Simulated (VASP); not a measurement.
## ZrS2: how numerical settings change the zone-centre modes

Aim: test the modes of ZrS2 against the numerical settings. The starting structure is a computed structure from the Materials Project.

Calculated with VASP 6.6.1; Kohn-Sham DFT with plane waves and PAW; LDA.

### 1. Starting point

Symmetry: P-3m1, No. 164, trigonal system. The conventional cell has a = 3.691 Å, b = 3.691 Å, c = 6.041 Å, α = 90.00°, β = 90.00°, γ = 120.00°. Zr has 6 S at 2.57 Å nearest. Nearest to S lie 3 Zr at 2.57 Å. Farther neighbours and most contacts between anions are not listed.

Coordinates:

```cif
data_structure
_symmetry_space_group_name_H-M 'P 1'
_symmetry_Int_Tables_number 1
_cell_length_a 3.6914
_cell_length_b 3.6914
_cell_length_c 6.0411
_cell_angle_alpha 90.000
_cell_angle_beta 90.000
_cell_angle_gamma 120.000
_cell_volume 71.29
loop_
_atom_site_label
_atom_site_type_symbol
_atom_site_fract_x
_atom_site_fract_y
_atom_site_fract_z
_atom_site_occupancy
Zr1 Zr 0.00000 0.00000 0.00000 1
S2 S 0.33333 0.66667 0.23791 1
S3 S 0.66667 0.33333 0.76209 1
```

### 2. Reference modes

The cell comes from a relaxation at this level, not shown (63.23 Å³).

INCAR

```
SYSTEM = ZrS2
PREC = Accurate
ENCUT = 450
EDIFF = 1E-08
NELM = 100
ISMEAR = 0
SIGMA = 0.03
LREAL = .FALSE.
ALGO = Normal
GGA = CA
NBANDS = 18
LORBIT = 11
LWAVE = .FALSE.
LCHARG = .FALSE.
KPAR = 2
IBRION = 8
LEPSILON = .TRUE.
ISIF = 2
```

POSCAR

```
ZrS2
1.0
    3.5954420484      0.0000000000      0.0000000000
   -1.7977210242      3.1137441517      0.0000000000
    0.0000000000      0.0000000000      5.6479013631
Zr S
1 2
Direct
    0.0000000000      0.0000000000      0.0000000000
    0.3333333333      0.6666666667      0.2572710924
    0.6666666667      0.3333333333      0.7427289076
```

KPOINTS

```
Automatic mesh
0
Gamma
10 10 6
0 0 0
```

Potentials, in the order of the species: Zr_sv and S (LDA family, release 64).

Run with:

```
$ mpirun -np 2 vasp_std
```

Output:

```text
[banner, memory and clock lines left out]
running    2 mpi-ranks, on    1 nodes
 distrk:  each k-point on    1 cores,    2 groups
 distr:  one band on    1 cores,    1 groups

 POSCAR found type information on POSCAR ZrS
 POSCAR found :  2 types and       3 ions
 LDA part: xc-table for (Slater(with rela. corr.)+CA(PZ))
 , standard interpolation
 POSCAR, INCAR and KPOINTS ok, starting setup
 FFT: planning ... GRIDC
 FFT: planning ... GRID_SOFT
 FFT: planning ... GRID
 WAVECAR not read
 entering main loop
       N       E                     dE             d eps       ncg     rms          rms(c)
DAV:   1     0.153653856892E+03    0.15365E+03   -0.11282E+04  2592   0.111E+03
DAV:   2    -0.166217947036E+02   -0.17028E+03   -0.16699E+03  3340   0.281E+02
DAV:   3    -0.251370606217E+02   -0.85153E+01   -0.84781E+01  4330   0.573E+01
DAV:   4    -0.253286512605E+02   -0.19159E+00   -0.19144E+00  3682   0.751E+00
DAV:   5    -0.253331613035E+02   -0.45100E-02   -0.45091E-02  4022   0.970E-01    0.176E+01
DAV:   6    -0.234943588441E+02    0.18388E+01   -0.62115E+00  2958   0.141E+01    0.844E+00
DAV:   7    -0.234052034005E+02    0.89155E-01   -0.58114E-01  3724   0.424E+00    0.389E+00
DAV:   8    -0.233991833113E+02    0.60201E-02   -0.82118E-02  3382   0.167E+00    0.714E-01
DAV:   9    -0.233975635181E+02    0.16198E-02   -0.96897E-03  2958   0.679E-01    0.449E-01
DAV:  10    -0.233976467312E+02   -0.83213E-04   -0.19181E-03  3502   0.325E-01    0.312E-01
DAV:  11    -0.233975803183E+02    0.66413E-04   -0.14661E-04  3224   0.968E-02    0.605E-02
DAV:  12    -0.233975816967E+02   -0.13784E-05   -0.29379E-05  3158   0.339E-02    0.261E-02
DAV:  13    -0.233975801537E+02    0.15430E-05   -0.66438E-06  2900   0.146E-02    0.770E-03
DAV:  14    -0.233975801612E+02   -0.75247E-08   -0.30246E-07  3882   0.307E-03    0.238E-03
DAV:  15    -0.233975801564E+02    0.48417E-08   -0.29836E-08  2770   0.106E-03
   1 F= -.23397580E+02 E0= -.23397580E+02  d E =-.181893E-18
 Linear response reoptimize wavefunctions to high precision
DAV:   1    -0.233975801575E+02   -0.11262E-08   -0.87901E-09  3228   0.551E-04
DAV:   2    -0.233975801575E+02   -0.27740E-10   -0.10535E-10  1664   0.732E-05
 Linear response G [H, r] |phi>, progress :
  Direction:   1
       N       E                     dE             d eps       ncg     rms
RMM:   1    -0.943128220354E+02   -0.94313E+02    0.68219E+02  5562   0.164E+02
RMM:   2    -0.902586251950E+02    0.40542E+01   -0.34866E+01  4977   0.316E+01
RMM:   3    -0.920200859862E+02   -0.17615E+01   -0.10939E+01  6224   0.111E+01
RMM:   4    -0.923665362241E+02   -0.34645E+00   -0.31399E+00  6490   0.529E+00
RMM:   5    -0.924371509988E+02   -0.70615E-01   -0.60573E-01  6528   0.218E+00
RMM:   6    -0.924510922709E+02   -0.13941E-01   -0.11939E-01  6609   0.922E-01
RMM:   7    -0.924535774669E+02   -0.24852E-02   -0.18542E-02  6640   0.369E-01
RMM:   8    -0.924540862250E+02   -0.50876E-03   -0.39774E-03  6746   0.161E-01
RMM:   9    -0.924541775955E+02   -0.91370E-04    0.34100E-03  6762   0.744E-02
RMM:  10    -0.924541804988E+02   -0.29033E-05   -0.61236E-03  6829   0.363E-02
RMM:  11    -0.924541889394E+02   -0.84407E-05    0.28522E-05  6790   0.191E-02
RMM:  12    -0.924541833049E+02    0.56345E-05    0.34932E-04  6693   0.105E-02
RMM:  13    -0.924541863527E+02   -0.30478E-05    0.88540E-04  6637   0.663E-03
RMM:  14    -0.924541827218E+02    0.36309E-05    0.55201E-04  6470   0.464E-03
RMM:  15    -0.924541848048E+02   -0.20830E-05   -0.11133E-05  6313   0.374E-03
RMM:  16    -0.924541831910E+02    0.16138E-05    0.12212E-04  6121   0.327E-03
RMM:  17    -0.924541842226E+02   -0.10316E-05   -0.60802E-05  5935   0.304E-03
RMM:  18    -0.924541832950E+02    0.92760E-06    0.91585E-05  5623   0.294E-03
RMM:  19    -0.924541838007E+02   -0.50569E-06   -0.10342E-04  5416   0.288E-03
RMM:  20    -0.924541832273E+02    0.57335E-06    0.76823E-05  5243   0.286E-03
 Linear response G [H, r] |phi>, progress :
  Direction:   2
       N       E                     dE             d eps       ncg     rms
RMM:   1    -0.901629554479E+02   -0.90163E+02    0.73445E+02  5613   0.166E+02
RMM:   2    -0.911292508122E+02   -0.96630E+00   -0.38599E+01  5055   0.329E+01
RMM:   3    -0.929763883846E+02   -0.18471E+01   -0.11898E+01  6278   0.118E+01
RMM:   4    -0.933689240005E+02   -0.39254E+00   -0.32769E+00  6602   0.550E+00
RMM:   5    -0.934458077340E+02   -0.76884E-01   -0.67888E-01  6616   0.232E+00
RMM:   6    -0.934608257879E+02   -0.15018E-01   -0.15284E-01  6727   0.102E+00
RMM:   7    -0.934638062005E+02   -0.29804E-02   -0.17112E-02  6738   0.411E-01
RMM:   8    -0.934643738882E+02   -0.56769E-03    0.55103E-04  6857   0.183E-01
RMM:   9    -0.934645354521E+02   -0.16156E-03    0.33891E-04  6952   0.826E-02
RMM:  10    -0.934645593911E+02   -0.23939E-04    0.35551E-04  6995   0.403E-02
RMM:  11    -0.934645705036E+02   -0.11113E-04    0.59205E-04  6980   0.208E-02
RMM:  12    -0.934645724699E+02   -0.19662E-05    0.97074E-04  6860   0.113E-02
RMM:  13    -0.934645737062E+02   -0.12363E-05    0.28093E-04  6787   0.710E-03
RMM:  14    -0.934645740394E+02   -0.33322E-06    0.21569E-04  6659   0.498E-03
RMM:  15    -0.934645740606E+02   -0.21199E-07    0.10833E-04  6522   0.398E-03
RMM:  16    -0.934645744283E+02   -0.36770E-06    0.54737E-05  6284   0.349E-03
[...]
RMM:  19    -0.658433823460E+00    0.45742E-07   -0.18052E-06 16423   0.116E-03    0.647E-04
 first order change of Fermi-energy   0.15969E-04
 force on displaced ion       1 direction 1 :  -3.905   0.000   0.000
 Born effective charge ion    1 direction 1 :   7.159   0.000   0.000
 Linear response progress:
  Degree of freedom:   2/  4
       N       E                     dE             d eps       ncg     rms          rms(c)
RMM:   1    -0.790805632633E+00   -0.79081E+00    0.31092E+00  2919   0.149E+01
RMM:   2    -0.739054872964E+00    0.51751E-01   -0.18030E-01  4131   0.260E+00    0.234E-01
RMM:   3    -0.741702377231E+00   -0.26475E-02   -0.43702E-02  5117   0.788E-01    0.114E-01
RMM:   4    -0.744834468323E+00   -0.31321E-02   -0.12147E-02  6027   0.286E-01    0.958E-02
RMM:   5    -0.745106233560E+00   -0.27177E-03   -0.22448E-04  6154   0.657E-02    0.507E-02
RMM:   6    -0.745163975335E+00   -0.57742E-04   -0.52118E-05  5869   0.352E-02    0.623E-03
RMM:   7    -0.745147354648E+00    0.16621E-04   -0.14613E-05  6435   0.155E-02    0.307E-03
RMM:   8    -0.745130773843E+00    0.16581E-04   -0.95401E-06  6734   0.940E-03    0.128E-03
RMM:   9    -0.745139427955E+00   -0.86541E-05   -0.92622E-08  6335   0.503E-03    0.223E-04
RMM:  10    -0.745136595800E+00    0.28322E-05    0.25114E-06  6806   0.306E-03    0.220E-04
RMM:  11    -0.745135670362E+00    0.92544E-06   -0.39422E-06  6646   0.211E-03    0.812E-05
RMM:  12    -0.745135431958E+00    0.23840E-06    0.27783E-08  6832   0.154E-03    0.753E-05
RMM:  13    -0.745135057812E+00    0.37415E-06   -0.95483E-07  6829   0.118E-03    0.586E-05
RMM:  14    -0.745134589492E+00    0.46832E-06    0.61122E-08  6712   0.943E-04    0.185E-05
RMM:  15    -0.745134702787E+00   -0.11330E-06    0.11601E-07  6813   0.771E-04    0.122E-05
RMM:  16    -0.745134570345E+00    0.13244E-06   -0.14900E-08  6803   0.642E-04    0.170E-05
RMM:  17    -0.745134603732E+00   -0.33388E-07   -0.31412E-07  6869   0.544E-04    0.376E-05
RMM:  18    -0.745134578894E+00    0.24839E-07    0.38722E-08  6674   0.468E-04    0.420E-05
RMM:  19    -0.745134573838E+00    0.50560E-08   -0.15406E-07  6616   0.406E-04    0.569E-05
RMM:  20    -0.745134564109E+00    0.97283E-08   -0.37847E-07  6506   0.358E-04    0.604E-05
RMM:  21    -0.745134547123E+00    0.16986E-07   -0.16767E-07  6591   0.316E-04    0.663E-05
RMM:  22    -0.745134585067E+00   -0.37943E-07   -0.30606E-07  6323   0.283E-04    0.787E-05
RMM:  23    -0.745134457156E+00    0.12791E-06   -0.35601E-07  6089   0.258E-04    0.678E-05
 first order change of Fermi-energy   0.14389E-02
 force on displaced ion       1 direction 3 :   0.000  -0.000 -14.790
 Born effective charge ion    1 direction 3 :   0.000   0.000   2.247
 Linear response progress:
  Degree of freedom:   3/  4
       N       E                     dE             d eps       ncg     rms          rms(c)
RMM:   1    -0.115685031603E+00   -0.11569E+00   -0.12847E-01 28345   0.177E+00
RMM:   2    -0.102519825767E+00    0.13165E-01   -0.10424E-02 21691   0.525E-01    0.136E-01
RMM:   3    -0.103022775824E+00   -0.50295E-03   -0.11698E-03 22983   0.176E-01    0.670E-02
RMM:   4    -0.103569410695E+00   -0.54663E-03   -0.46432E-04 23110   0.931E-02    0.184E-02
RMM:   5    -0.103582218882E+00   -0.12808E-04   -0.11946E-04 26496   0.365E-02    0.126E-02
RMM:   6    -0.103587190739E+00   -0.49719E-05   -0.17786E-05 26913   0.147E-02    0.407E-03
RMM:   7    -0.103596297602E+00   -0.91069E-05   -0.21999E-05 27193   0.642E-03    0.214E-03
RMM:   8    -0.103604175035E+00   -0.78774E-05   -0.11244E-05 27814   0.335E-03    0.527E-04
RMM:   9    -0.103600974834E+00    0.32002E-05   -0.43258E-06 28519   0.154E-03    0.294E-04
RMM:  10    -0.103602285946E+00   -0.13111E-05   -0.86322E-06 28426   0.833E-04    0.108E-04
RMM:  11    -0.103602534617E+00   -0.24867E-06   -0.59201E-07 29660   0.435E-04    0.653E-05
RMM:  12    -0.103602674965E+00   -0.14035E-06   -0.19143E-06 28066   0.244E-04    0.184E-05
RMM:  13    -0.103602608299E+00    0.66667E-07   -0.47996E-07 29371   0.153E-04    0.130E-05
RMM:  14    -0.103602669616E+00   -0.61317E-07   -0.55811E-07 28303   0.110E-04    0.432E-06
RMM:  15    -0.103602698081E+00   -0.28465E-07   -0.14391E-07 29352   0.855E-05    0.177E-06
RMM:  16    -0.103602704066E+00   -0.59849E-08   -0.15002E-07 28093   0.730E-05    0.182E-06
RMM:  17    -0.103602697758E+00    0.63076E-08   -0.45754E-08 27613   0.667E-05    0.953E-07
 first order change of Fermi-energy  -0.38924E-05
 force on displaced ion       2 direction 1 :  -4.770   0.001   0.000
 Born effective charge ion    2 direction 1 :  -3.608   0.000  -0.000
 Linear response progress:
  Degree of freedom:   4/  4
       N       E                     dE             d eps       ncg     rms          rms(c)
RMM:   1    -0.136590219224E+00   -0.13659E+00   -0.12259E-01  6565   0.176E+00
RMM:   2    -0.122078231050E+00    0.14512E-01   -0.10544E-02  4985   0.518E-01    0.242E-01
RMM:   3    -0.122397837240E+00   -0.31961E-03   -0.11853E-03  5132   0.176E-01    0.141E-01
RMM:   4    -0.122659211266E+00   -0.26137E-03   -0.30977E-04  5543   0.706E-02    0.614E-02
RMM:   5    -0.122811658347E+00   -0.15245E-03   -0.71801E-05  5793   0.358E-02    0.135E-02
RMM:   6    -0.122785236752E+00    0.26422E-04   -0.19841E-05  6053   0.157E-02    0.629E-03
RMM:   7    -0.122775321236E+00    0.99155E-05   -0.15581E-05  6109   0.789E-03    0.248E-03
RMM:   8    -0.122778974246E+00   -0.36530E-05   -0.22162E-05  6337   0.359E-03    0.927E-04
RMM:   9    -0.122780106370E+00   -0.11321E-05   -0.60488E-06  6367   0.166E-03    0.395E-04
RMM:  10    -0.122781409945E+00   -0.13036E-05   -0.64279E-08  6259   0.956E-04    0.238E-04
RMM:  11    -0.122780834897E+00    0.57505E-06    0.42910E-07  6412   0.504E-04    0.835E-05
RMM:  12    -0.122780941733E+00   -0.10684E-06   -0.19025E-06  6460   0.276E-04    0.560E-05
RMM:  13    -0.122780943990E+00   -0.22561E-08   -0.33973E-07  6697   0.155E-04    0.294E-05
RMM:  14    -0.122780929656E+00    0.14334E-07   -0.26782E-07  6292   0.101E-04    0.119E-05
RMM:  15    -0.122780970054E+00   -0.40399E-07   -0.82976E-08  6335   0.822E-05    0.420E-06
RMM:  16    -0.122780968542E+00    0.15125E-08    0.62102E-09  6442   0.662E-05    0.196E-06
 first order change of Fermi-energy  -0.49442E+00
 force on displaced ion       2 direction 3 :  -0.000   0.000  -9.769
 Born effective charge ion    2 direction 3 :   0.000   0.000  -1.126
 Born effective charges drift removed
 Linear response finished
```

Elapsed: 15 min, on 2 MPI ranks of AMD EPYC 9R45, shared host; peak memory 1.3 GiB; 31 min of CPU time.

The logs omit lines about the potential files and the build; timing stands in the text.

(Part 1 of 3 ends here.)

[Lines on the potential files, build, host, timing and source positions are cut from VASP's logs without a mark.]

[Logs are printed without paths, hosts, clocks, repeated set-up lines and the standing remarks that a program may print on its own settings, such as how far it seeks lower states.]

[Hosts, paths, dates, database ids (printed as entryN), source tags and the programs' standing remarks are cut or masked in the printed files.]
